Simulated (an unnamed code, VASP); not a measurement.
## MoSeS: VASP beside the unnamed code

Wanted: the spread between two codes on one cell, functional and k mesh. The cell is taken from a series of runs on this material, whose earlier steps may have relaxed, scaled, displaced or heated it; both programs get it as it stands.

Method: plane waves, with VASP 6.6.1 beside it; r2SCAN, spin-orbit coupling, in the unnamed code.

**1. The structure**

The structure is trigonal, space group P-3m1 (No. 164). The conventional cell has a = 3.253 Å, b = 3.253 Å, c = 13.617 Å, α = 90.00°, β = 90.00°, γ = 120.00°. Nearest to Mo lie 3 S at 2.41 Å and 3 Se at 2.53 Å. Nearest to Se lie 3 Mo at 2.53 Å. Nearest to S lie 3 Mo at 2.41 Å. Farther neighbours and most contacts between anions are not listed.

**2. VASP: single point, r2SCAN, spin-orbit coupling**

With cell and atoms fixed, the geometry can't cause a difference; cores, projectors, grids and the points listed under the comparison can.

Lines of VASP's logs that name or quote its potential files are left out.

Input file INCAR:

```
SYSTEM = MoSeS
PREC = Accurate
ENCUT = 550
EDIFF = 1E-06
NELM = 200
ISMEAR = -1
SIGMA = 0.02
LREAL = .FALSE.
ALGO = Normal
METAGGA = R2SCAN
LASPH = .TRUE.
LNONCOLLINEAR = .TRUE.
MAGMOM = 0 0 0 0 0 0 0 0 0 0 0 0 0 0 0 0 0 0
NBANDS = 64
GGA_COMPAT = .FALSE.
LSORBIT = .TRUE.
LMAXMIX = 4
LORBIT = 11
LWAVE = .FALSE.
LCHARG = .FALSE.
ISIF = 2
EFERMI = MIDGAP
LMIXTAU = .TRUE.
```

Input file POSCAR:

```
MoSeS
1.0
    3.2525112014      0.0000000000      0.0000000000
   -1.6262556007      2.8167573265      0.0000000000
    0.0000000000      0.0000000000     13.6172703700
Mo Se S
2 2 2
Direct
    0.0000000000      0.0000000000      0.2591477500
    0.0000000000      0.0000000000      0.7408522500
    0.6666666700      0.3333333300      0.8648875500
    0.3333333300      0.6666666700      0.1351124500
    0.3333333300      0.6666666700      0.3705878000
    0.6666666700      0.3333333300      0.6294122000
```

Input file KPOINTS:

```
Automatic mesh
0
Gamma
12 12 2
0 0 0
```

Potentials, in the order of the species: Mo_sv, Se and S (PBE family, release 64).

The run is started by

```sh
> export OMP_NUM_THREADS=3
> mpirun -np 1 vasp_ncl
```

Numbers of over 12 decimals in the logs are rounded to 6 here.

The log of the run:

```text
[banner, memory and clock lines left out]
running    1 mpi-ranks, on    1 nodes
 distrk:  each k-point on    1 cores,    1 groups
 distr:  one band on    1 cores,    1 groups
 Offloading initialized ...    1 GPUs detected
 POSCAR found type information on POSCAR MoSeS
 POSCAR found :  3 types and       6 ions
|                                                                             |
|               ----> ADVICE to this user running VASP <----                  |
|                                                                             |
|     You enforced a specific xc type in the INCAR file but a different       |
|     [... a line on the potential file left out ...]
|     I HOPE YOU KNOW WHAT YOU ARE DOING!                                     |
|                                                                             |

 LDA part: xc-table for (None), standard interpolation
 POSCAR, INCAR and KPOINTS ok, starting setup
 FFT: planning ... GRIDC
 FFT: planning ... GRID_SOFT
 FFT: planning ... GRID
 WAVECAR not read
 entering main loop
       N       E                     dE             d eps       ncg     rms          rms(c)
DAV:   1     0.426941168854E+03    0.42694E+03   -0.30020E+04  5376   0.162E+03
DAV:   2    -0.883963332266E+02   -0.51534E+03   -0.50073E+03  5920   0.403E+02
DAV:   3    -0.119690809839E+03   -0.31294E+02   -0.30764E+02  6024   0.882E+01
DAV:   4    -0.120630260892E+03   -0.93945E+00   -0.93359E+00  6200   0.139E+01
DAV:   5    -0.120651825912E+03   -0.21565E-01   -0.21518E-01  5976   0.211E+00    0.334E+01
DAV:   6    -0.102501675994E+03    0.18150E+02   -0.20434E+01  5584   0.312E+01    0.102E+01
DAV:   7    -0.102235760906E+03    0.26592E+00   -0.44728E+00  5448   0.121E+01    0.571E+00
DAV:   8    -0.102132185095E+03    0.10358E+00   -0.81501E-01  5800   0.541E+00    0.318E+00
DAV:   9    -0.102145562680E+03   -0.13378E-01   -0.10951E-01  5784   0.189E+00    0.992E-01
DAV:  10    -0.102139300579E+03    0.62621E-02   -0.37836E-02  5808   0.114E+00    0.441E-01
DAV:  11    -0.102139602743E+03   -0.30216E-03   -0.24585E-03  6016   0.266E-01    0.274E-01
DAV:  12    -0.102139661496E+03   -0.58753E-04   -0.53221E-04  5864   0.142E-01    0.113E-01
DAV:  13    -0.102139687143E+03   -0.25647E-04   -0.12621E-04  5728   0.596E-02    0.377E-02
DAV:  14    -0.102139692322E+03   -0.51793E-05   -0.60220E-05  5816   0.465E-02    0.167E-02
DAV:  15    -0.102139693107E+03   -0.78451E-06   -0.35908E-06  5232   0.109E-02
   1 F= -.10213969E+03 E0= -.10213969E+03  d E =-.259034E-13  mag=    -0.0000    -0.0000    -0.0000
```

Parts of OUTCAR (step 2):

```text
ion  position               nearest neighbor table
   1  0.000  0.000  0.259-   5 2.41   5 2.41   5 2.41   4 2.53   4 2.53   4 2.53
   2  0.000  0.000  0.741-   6 2.41   6 2.41   6 2.41   3 2.53   3 2.53   3 2.53
   3  0.667  0.333  0.865-   2 2.53   2 2.53   2 2.53
   4  0.333  0.667  0.135-   1 2.53   1 2.53   1 2.53
   5  0.333  0.667  0.371-   1 2.41   1 2.41   1 2.41
   6  0.667  0.333  0.629-   2 2.41   2 2.41   2 2.41

  LATTYP: Found a hexagonal cell.
 ALAT       =     3.2525112014
 C/A-ratio  =     4.1866943807

 Subroutine GETGRP returns: Found 12 space group operations
 (whereof 12 operations were pure point group operations)

The static configuration has the point symmetry D_3d.

 Found     38 irreducible k-points:

   k-points           NKPTS =     38   k-points in BZ     NKDIM =     38   number of bands    NBANDS=     64

   dimension x,y,z NGX =    28 NGY =   28 NGZ =  108
   dimension x,y,z NGXF=    56 NGYF=   56 NGZF=  216

   ENCUT  =  550.0 eV  40.42 Ry    6.36 a.u.   6.22  6.22 26.04*2*pi/ulx,y,z

   NELECT =      52.0000    total number of electrons

 k-points in reciprocal lattice and weights: Automatic mesh
   0.00000000  0.00000000  0.00000000       0.003
   0.08333333  0.00000000  0.00000000       0.021
   0.16666667  0.00000000  0.00000000       0.021
   0.25000000  0.00000000  0.00000000       0.021
   0.33333333  0.00000000  0.00000000       0.021
   0.41666667  0.00000000  0.00000000       0.021
   0.50000000  0.00000000  0.00000000       0.010
   0.08333333  0.08333333  0.00000000       0.021
   0.16666667  0.08333333  0.00000000       0.042
[...]
0.33333333  0.25000000  0.50000000       0.042
   0.33333333  0.33333333  0.50000000       0.007

 average (electrostatic) potential at core
       1 -81.5519       2 -81.5519       3 -57.1617       4 -57.1617       5 -88.9270
       6 -88.9270

 E-fermi :   6.2584

 k-point     1 :       0.0000    0.0000    0.0000
  band No.  band energies     occupation
    ...
     48       4.0450      1.00000
     49       4.9176      1.00000
     50       4.9176      1.00000
     51       5.7059      1.00000
     52       5.7059      1.00000
     53       8.0762      0.00000
     54       8.0762      0.00000
     55       8.1349      0.00000
     56       8.1351      0.00000
     57       8.1838      0.00000
    ...

 k-point     2 :       0.0833    0.0000    0.0000
  band No.  band energies     occupation
    ...
     48       4.3761      1.00000
     49       4.9150      1.00000
     50       4.9150      1.00000
     51       5.5788      1.00000
     52       5.5788      1.00000
     53       7.9639      0.00000
     54       7.9639      0.00000
     55       8.0254      0.00000
     56       8.0256      0.00000
     57       8.0964      0.00000
    ...

 k-point     3 :       0.1667    0.0000    0.0000
  band No.  band energies     occupation
    ...
     48       4.3992      1.00000
     49       4.7996      1.00000
     50       4.7996      1.00000
     51       5.1816      1.00000
     52       5.1816      1.00000
     53       7.3607      0.00000
     54       7.3607      0.00000
     55       7.7775      0.00000
     56       7.7775      0.00000
     57       7.8537      0.00000
    ...

  Total        0.1061371      0.1061371      0.1066411     -0.0000000      0.0000000      0.0000000
  in kB        1.3630746      1.3630746      1.3695463     -0.0000000      0.0000000      0.0000000
  external PRESSURE =       1.3652318 kB  Pullay stress =       0.0000000 kB

  energy-cutoff  :      550.00
  volume of cell :      124.76
      direct lattice vectors                 reciprocal lattice vectors
     3.252511201  0.000000000  0.000000000     0.307454744  0.177509079 -0.000000000
    -1.626255601  2.816757326  0.000000000     0.000000000  0.355018159  0.000000000
     0.000000000  0.000000000 13.617270370     0.000000000 -0.000000000  0.073436157

 POSITION                                       TOTAL-FORCE (eV/Angst)
 -----------------------------------------------------------------------------------
      0.00000      0.00000      3.52888        -0.000000     -0.000000      0.000699
      0.00000      0.00000     10.08839         0.000000      0.000000     -0.000699
      1.62626      0.93892     11.77741        -0.000000      0.000000      0.010394
     -0.00000      1.87784      1.83986         0.000000      0.000000     -0.010394
     -0.00000      1.87784      5.04639         0.000000      0.000000      0.028027
      1.62626      0.93892      8.57088        -0.000000     -0.000000     -0.028027
 -----------------------------------------------------------------------------------
    total drift:                               -0.000000      0.000000      0.000000

  FREE ENERGIE OF THE ION-ELECTRON SYSTEM (eV)
  ---------------------------------------------------
  free  energy   TOTEN  =      -102.1396931065 eV

  energy  without entropy=     -102.1396931065  energy(sigma->0) =     -102.13969311

 Spin-Orbit-Coupling matrix elements
 Ion:    1  E_soc:     -0.1880051
 Ion:    2  E_soc:     -0.1880051
 Ion:    3  E_soc:     -0.0389983
 Ion:    4  E_soc:     -0.0389983
 Ion:    5  E_soc:     -0.0021010
 Ion:    6  E_soc:     -0.0021010

 total charge
# of ion       s       p       d       tot
------------------------------------------
    1        2.273   6.202   3.898  12.374
    2        2.273   6.202   3.898  12.374
    3        1.479   2.383   0.065   3.927
    4        1.479   2.383   0.065   3.927
    5        1.352   2.361   0.000   3.713
    6        1.352   2.361   0.000   3.713
--------------------------------------------------
tot         10.209  21.891   7.926  40.026

 magnetization (x)
# of ion       s       p       d       tot
------------------------------------------
    1       -0.000   0.000   0.000   0.000
    2       -0.000   0.000   0.000   0.000
    3        0.000  -0.000  -0.000  -0.000
    4       -0.000   0.000  -0.000  -0.000
    5        0.000  -0.000   0.000  -0.000
    6        0.000  -0.000   0.000  -0.000
--------------------------------------------------
tot         -0.000  -0.000   0.000  -0.000

 magnetization (y)
# of ion       s       p       d       tot
------------------------------------------
    1       -0.000   0.000   0.000  -0.000
    2       -0.000   0.000   0.000  -0.000
    3        0.000   0.000   0.000   0.000
    4        0.000   0.000   0.000   0.000
    5        0.000  -0.000   0.000  -0.000
    6        0.000  -0.000   0.000  -0.000
--------------------------------------------------
tot         -0.000  -0.000   0.000  -0.000

 magnetization (z)
# of ion       s       p       d       tot
------------------------------------------
    1        0.000   0.000   0.000   0.000
    2        0.000   0.000   0.000   0.000
    3        0.000   0.000   0.000   0.000
    4        0.000   0.000   0.000   0.000
    5        0.000   0.000   0.000   0.000
    6        0.000   0.000   0.000   0.000
--------------------------------------------------
tot          0.000   0.000   0.000   0.000

[... 3 further parts left out ...]
```

This run has no spin polarisation, so a moment on Mo, if there is one, isn't seen.

[end of part 1 of 2]

[Lines on the potential files, build, host, timing and source positions are cut from VASP's logs without a mark.]

[Logs are printed without paths, hosts, clocks, repeated set-up lines and the standing remarks that a program may print on its own settings, such as how far it seeks lower states.]

[Hosts, paths, dates, database ids (printed as entryN), source tags and the programs' standing remarks are cut or masked in the printed files.]

[VASP runs that did not converge can be left out without a line of their own.]
